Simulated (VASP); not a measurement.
# CaGe2Au2 (I4/mmm) in VASP: single point with r2SCAN

Aim: the single point of CaGe2Au2 with r2SCAN.

All numbers are computed with VASP 6.6.1; they aren't measurements. Logs are shortened: lines on timing, memory, paths and dates and some standing lists are left out, and cuts for length are marked.

### Step 1. The cell of the first run

The structure is tetragonal, space group I4/mmm (No. 139). Conventional cell: a = 4.483 Å, b = 4.483 Å, c = 10.352 Å, α = 90.00°, β = 90.00°, γ = 90.00°. Within 4.5 Å of Ca (site symmetry 4/mmm) lie 10 Ge at 3.41 to 3.92 Å and 8 Au at 3.42 Å and 4 Ca at 4.48 Å. Au (site symmetry -4m2) has 4 Ge at 2.61 Å and 4 Au at 3.17 Å and 4 Ca at 3.42 Å within 3.5 Å. Within 3.5 Å of Ge (site symmetry 4mm) lie 1 Ge at 2.51 Å and 4 Au at 2.61 Å and 4 Ca at 3.41 Å.

### Step 2. Single point, r2SCAN

Input file POSCAR:

```
CaGe2Au2
1.0
    0.0000000000      4.4828630000      0.0000000000
    4.4828630000      0.0000000000      0.0000000000
    2.2414320000      2.2414320000     -5.1760370000
Ca Au Ge
1 2 2
Direct
    0.0000000000      0.0000000000      0.0000000000
    0.7500000000      0.2500000000      0.5000000000
    0.2500000000      0.7500000000      0.5000000000
    0.3790000000      0.3790000000      0.2420000000
    0.6210000000      0.6210000000      0.7580000000
```

Input file INCAR.step1:

```
SYSTEM = CaGe2Au2
PREC = Accurate
ENCUT = 520
ISMEAR = 0
SIGMA = 0.1164
LREAL = .FALSE.
LASPH = .TRUE.
NELM = 60
NBANDS = 38
GGA = PE
ALGO = Normal
EDIFF = 1E-4
LWAVE = .TRUE.
LCHARG = .FALSE.
```

Input file INCAR.step2:

```
SYSTEM = CaGe2Au2
PREC = Accurate
ENCUT = 520
EDIFF = 1E-6
ISMEAR = 0
SIGMA = 0.1164
LREAL = .FALSE.
LASPH = .TRUE.
NELM = 60
ALGO = Normal
ISIF = 2
LWAVE = .FALSE.
LCHARG = .FALSE.
METAGGA = R2SCAN
LMIXTAU = .TRUE.
NBANDS = 38
ISTART = 1
```

Input file KPOINTS:

```
regular mesh
0
G
  8 8 8
  0 0 0
```

Potentials or basis: VASP PAW PBE potentials, release 64 (Ca_sv, Au, Ge_d).

Started as:

```sh
cat potpaw_PBE.64/Ca_sv/POTCAR potpaw_PBE.64/Au/POTCAR potpaw_PBE.64/Ge_d/POTCAR > POTCAR
cp INCAR.step1 INCAR
mpirun -np 1 vasp_std > vasp.out
cp INCAR.step2 INCAR
mpirun -np 1 vasp_std > vasp.out
```

OUTCAR:

```text
SYSTEM = CaGe2Au2
   PREC = Accurate
   ENCUT = 520
   EDIFF = 1E-6
   ISMEAR = 0
   LREAL = .FALSE.
   LASPH = .TRUE.
   NELM = 60
   ISIF = 2
   METAGGA = R2SCAN
   ISTART = 1

 ion  position               nearest neighbor table
   1  0.000  0.000  0.000-
   2  0.750  0.250  0.500-   4 2.61   5 2.61   5 2.61   4 2.61   3 3.17   3 3.17   3 3.17   3 3.17

   3  0.250  0.750  0.500-   4 2.61   5 2.61   5 2.61   4 2.61   2 3.17   2 3.17   2 3.17   2 3.17

   4  0.379  0.379  0.242-   5 2.51   3 2.61   2 2.61   3 2.61   2 2.61
   5  0.621  0.621  0.758-   4 2.51   2 2.61   3 2.61   3 2.61   2 2.61

  LATTYP: Found a body centered tetragonal cell.
 ALAT       =     4.4828630000
 C/A-ratio  =     2.3092550453

  Lattice vectors:

 A1 = (  -2.2414320000,   2.2414310000,   5.1760370000)
 A2 = (   2.2414310000,  -2.2414320000,   5.1760370000)
 A3 = (   2.2414320000,   2.2414320000,  -5.1760370000)

Analysis of symmetry for initial positions (statically):
=====================================================================
 Subroutine PRICEL returns:
 Original cell was already a primitive cell.

 Routine SETGRP: Setting up the symmetry group for a
 body centered tetragonal supercell.

 Subroutine GETGRP returns: Found 16 space group operations
 (whereof 16 operations were pure point group operations)
 out of a pool of 16 trial point group operations.

The static configuration has the point symmetry D_4h.

Analysis of symmetry for dynamics (positions and initial velocities):
=====================================================================
 Subroutine PRICEL returns:
 Original cell was already a primitive cell.

 Routine SETGRP: Setting up the symmetry group for a
 body centered tetragonal supercell.

 Subroutine GETGRP returns: Found 16 space group operations
 (whereof 16 operations were pure point group operations)
 out of a pool of 16 trial point group operations.

The dynamic configuration has the point symmetry D_4h.

 Subroutine INISYM returns: Found 16 space group operations
 (whereof 16 operations are pure point group operations),
 and found     1 'primitive' translations

----------------------------------------------------------------------------------------

                                     Primitive cell

  volume of cell :     104.0180

  direct lattice vectors                    reciprocal lattice vectors
     0.000000000  4.482863000  0.000000000     0.000000000  0.223071729  0.096599022
     4.482863000  0.000000000  0.000000000     0.223071729  0.000000000  0.096599022
     2.241432000  2.241432000 -5.176037000     0.000000000  0.000000000 -0.193198001

  length of vectors
     4.482863000  4.482863000  6.069546428     0.243089217  0.243089217  0.193198001

  position of ions in fractional coordinates (direct lattice)
     0.000000000  0.000000000  0.000000000
     0.750000000  0.250000000  0.500000000
     0.250000000  0.750000000  0.500000000
     0.379000000  0.379000000  0.242000000
     0.621000000  0.621000000  0.758000000

  ion indices of the primitive-cell ions
   primitive index   ion index
                 1           1
                 2           2
                 3           3
                 4           4
                 5           5

----------------------------------------------------------------------------------------

 KPOINTS: regular mesh

Automatic generation of k-mesh.
 Grid dimensions read from file:
 generate k-points for:    8    8    8

 Generating k-lattice:

  Cartesian coordinates                     Fractional coordinates (reciprocal lattice)
     0.000000000  0.027883966  0.012074878     0.125000000  0.000000000  0.000000000
     0.027883966  0.000000000  0.012074878     0.000000000  0.125000000  0.000000000
     0.000000000  0.000000000 -0.024149750     0.000000000  0.000000000  0.125000000

  Length of vectors
     0.030386152  0.030386152  0.024149750

  Shift w.r.t. Gamma in fractional coordinates (k-lattice)
     0.000000000  0.000000000  0.000000000

 Subroutine IBZKPT returns following result:
 ===========================================

 Found     59 irreducible k-points:

 Following reciprocal coordinates:
            Coordinates               Weight
  0.000000  0.000000  0.000000      1.000000
  0.125000  0.000000  0.000000      8.000000
  0.250000  0.000000  0.000000      8.000000
  0.375000  0.000000  0.000000      8.000000
  0.500000  0.000000  0.000000      4.000000
  0.125000  0.125000  0.000000      8.000000
[... 16 lines left out ...]
  0.250000  0.000000  0.125000      4.000000
  0.375000  0.000000  0.125000      8.000000
 [... further k-points ...]
   k-points           NKPTS =     59   k-points in BZ     NKDIM =     59   number of bands    NBANDS=     38
   number of dos      NEDOS =    301   number of ions     NIONS =      5
   total plane-waves  NPLWV =  62208
   dimension x,y,z NGX =    36 NGY =   36 NGZ =   48
   dimension x,y,z NGXF=    72 NGYF=   72 NGZF=   96
   ions per type =               1   2   2
   NGX,Y,Z   is equivalent  to a cutoff of  13.35, 13.35, 13.15 a.u.
   NGXF,Y,Z  is equivalent  to a cutoff of  26.70, 26.70, 26.29 a.u.
 SYSTEM =  CaGe2Au2
   PREC   = accura    normal or accurate (medium, high low for compatibility)
   ISTART =      1    job   : 0-new  1-cont  2-samecut
   ICHARG =      0    charge: 1-file 2-atom 10-const
   ISPIN  =      1    spin polarized calculation?
   LNONCOLLINEAR =      F non collinear calculations
   LSORBIT =      F    spin-orbit coupling
   LASPH  =      T    aspherical Exc in radial PAW
   ENCUT  =  520.0 eV  38.22 Ry    6.18 a.u.   8.34  8.34 11.29*2*pi/ulx,y,z
   NELM   =     60;   NELMIN=  2; NELMDL=  0     # of ELM steps
   EDIFF  = 0.1E-05   stopping-criterion for ELM
   LREAL  =      F    real-space projection
   EDIFFG = 0.1E-04   stopping-criterion for IOM
   NSW    =      0    number of steps for IOM
   IBRION =     -1    ionic relax: 0-MD 1-quasi-New 2-CG
   NFREE  =      0    steps in history (QN), initial steepest desc. (CG)
   ISIF   =      2    stress and relaxation
   ISYM   =      2    0-nonsym 1-usesym 2-fastsym
   POTIM  = 0.5000    time-step for ionic-motion
   TEBEG  =    0.0;   TEEND  =   0.0 temperature during run
   PSTRESS=    0.0 pullay stress
   NELECT =      60.0000    total number of electrons
   NUPDOWN=      -1.0000    fix difference up-down
   EMIN   =  10.00;   EMAX   =-10.00  energy-range for DOS
   EFERMI =   0.00;   METHOD = LEGACY
   ISMEAR =     0;   SIGMA  =   0.12  broadening in eV -4-tet -1-fermi 0-gaus
   EFERMI_NEDOS =   21; number of points for ismear=-14 and -15
   IALGO  =     38    algorithm
   IMIX   =      4    mixing-type and parameters
     AMIX     =   0.40;   BMIX     =  1.00
     AMIX_MAG =   1.60;   BMIX_MAG =  1.00
  volume/ion in A,a.u.               =      20.80       140.39
  Fermi-wavevector in a.u.,A,eV,Ry     =   1.362770  2.575261 25.267942  1.857141
  Thomas-Fermi vector in A             =   2.489231
   LORBIT       =      0    0 simple, 1 ext, 2 COOP (PROOUT), +10 PAW based schemes
   METAGGA = R2SCAN    functional components
   LHFCALC =     F    Hartree Fock is set to
   AEXX    =    0.0000 exact exchange contribution
   IVDW    =     0    specifies the selected vdW correction
   LEPSILON=     F    determine dielectric tensor
   LRPA    =     F    only Hartree local field effects (RPA)
 non-spin polarized calculation
 Gauss-broadening in eV      SIGMA  =   0.12
  energy-cutoff  :      520.00
  volume of cell :      104.02
 maximum number of plane-waves:      2823
 NGX is ok and might be reduce to    36
   NGX = 17   NGY = 17   NGZ = 23

 number of electron      60.0000007 magnetization

 Free energy of the ion-electron system (eV)
  ---------------------------------------------------
  ext. energy  EPLUGINS =         0.00000000
  ---------------------------------------------------
  free energy    TOTEN  =      -138.26855021 eV

  energy without entropy =     -138.25579921  energy(sigma->0) =     -138.26217471

 E-fermi :   6.4961     XC(G=0): -11.7163

 val. band max:        6.4920129100   @ k =   0.1250   0.1250   0.0000
 cond. band min:       6.5102843766   @ k =   0.1250   0.0000   0.0000
 fundamental gap:      0.0182714665
 Fermi energy:         6.4960602609

 k-point     1 :       0.0000    0.0000    0.0000
  band No.  band energies     occupation
      1     -36.8603      2.00000
      2     -19.0205      2.00000
      3     -18.9479      2.00000
      4     -18.9479      2.00000
      5     -18.8950      2.00000
      6     -18.8875      2.00000
[... 30 lines left out ...]
     37      10.5690      0.00000
     38      11.3703      0.00000

 k-point     2 :       0.1250    0.0000    0.0000
  band No.  band energies     occupation
      1     -36.8602      2.00000
      2     -19.0206      2.00000
      3     -18.9484      2.00000
      4     -18.9480      2.00000
      5     -18.8951      2.00000
      6     -18.8871      2.00000
[... 30 lines left out ...]
     37      10.6565      0.00000
     38      11.2602      0.00000

 k-point     3 :       0.2500    0.0000    0.0000
  band No.  band energies     occupation
      1     -36.8600      2.00000
      2     -19.0206      2.00000
      3     -18.9496      2.00000
      4     -18.9482      2.00000
      5     -18.8952      2.00000
      6     -18.8862      2.00000
[... 30 lines left out ...]
     37      10.8940      0.00000
     38      10.9036      0.00000

 k-point     4 :       0.3750    0.0000    0.0000
  band No.  band energies     occupation
      1     -36.8597      2.00000
      2     -19.0207      2.00000
      3     -18.9508      2.00000
      4     -18.9484      2.00000
      5     -18.8952      2.00000
      6     -18.8854      2.00000
[... 30 lines left out ...]
     37      11.0657      0.00000
     38      11.4246      0.00000
[... 703 lines left out ...]
      4     -18.9481      2.00000
      5     -18.8956      2.00000
      6     -18.8870      2.00000
[... 30 lines left out ...]
     37      10.7619      0.00000
     38      11.1935      0.00000

 k-point    23 :       0.2500    0.0000    0.1250
  band No.  band energies     occupation
      1     -36.8600      2.00000
      2     -19.0205      2.00000
      3     -18.9494      2.00000
      4     -18.9480      2.00000
      5     -18.8948      2.00000
      6     -18.8866      2.00000
[... 30 lines left out ...]
     37      10.9271      0.00000
     38      11.1371      0.00000

 k-point    24 :       0.3750    0.0000    0.1250
  band No.  band energies     occupation
      1     -36.8597      2.00000
      2     -19.0206      2.00000
      3     -18.9506      2.00000
      4     -18.9482      2.00000
      5     -18.8949      2.00000
      6     -18.8857      2.00000
[... 30 lines left out ...]
     37      11.2045      0.00000
     38      11.4504      0.00000

 [... further k-points ...]

------------------------ aborting loop because EDIFF is reached ----------------------------------------

  FORCE on cell =-STRESS in cart. coord.  units (eV):
  Direction    XX          YY          ZZ          XY          YZ          ZX
  --------------------------------------------------------------------------------------
  -------------------------------------------------------------------------------------
  Total       -0.4785399     -0.4785399     -1.0573524     -0.0000000      0.0000001      0.0000001
  in kB       -7.3708979     -7.3708979    -16.2862850     -0.0000000      0.0000016      0.0000016
  external PRESSURE =     -10.3426936 kB  Pullay stress =       0.0000000 kB

 VOLUME and BASIS-vectors are now :
 -----------------------------------------------------------------------------
  energy-cutoff  :      520.00
  volume of cell :      104.02
      direct lattice vectors                 reciprocal lattice vectors
     0.000000000  4.482863000  0.000000000     0.000000000  0.223071729  0.096599022
     4.482863000  0.000000000  0.000000000     0.223071729  0.000000000  0.096599022
     2.241432000  2.241432000 -5.176037000     0.000000000  0.000000000 -0.193198001

 POSITION                                       TOTAL-FORCE (eV/Angst)
 -----------------------------------------------------------------------------------
      0.00000      0.00000      0.00000         0.000000      0.000000      0.000000
      2.24143      4.48286     -2.58802        -0.000000     -0.000000      0.000000
      4.48286      2.24143     -2.58802        -0.000000     -0.000000      0.000000
      2.24143      2.24143     -1.25260        -0.000000     -0.000000      0.372646
      4.48286      4.48286     -3.92344         0.000000      0.000000     -0.372646
 -----------------------------------------------------------------------------------
    total drift:                                0.000000      0.000000     -0.000000

  FREE ENERGIE OF THE ION-ELECTRON SYSTEM (eV)
  ---------------------------------------------------
  free  energy   TOTEN  =      -138.2685502078 eV

  energy  without entropy=     -138.2557992137  energy(sigma->0) =     -138.26217471
```

Run time: 15 min. Hardware: 1 thread of Intel Xeon 8481C, shared host; peak memory 0.41 GiB.

Results:

```
Free energy            : -138.2686 eV
Pressure               : -1.0 GPa
Largest force          : 0.373 eV/Å
Band gap on the k mesh : zero (bands 30 and 31 overlap by 3.07 eV)
```

Forces in eV/Å, atoms in the order of the input:
```
Ca   0.000  0.000  0.000
Au   0.000  0.000  0.000
Au   0.000  0.000  0.000
Ge   0.000  0.000  0.373
Ge   0.000  0.000 -0.373
```

Caveat: the PAW data sets were made with another functional, which shifts forces and pressure a little; spin-orbit coupling is left out, which moves the levels of the heavy elements.
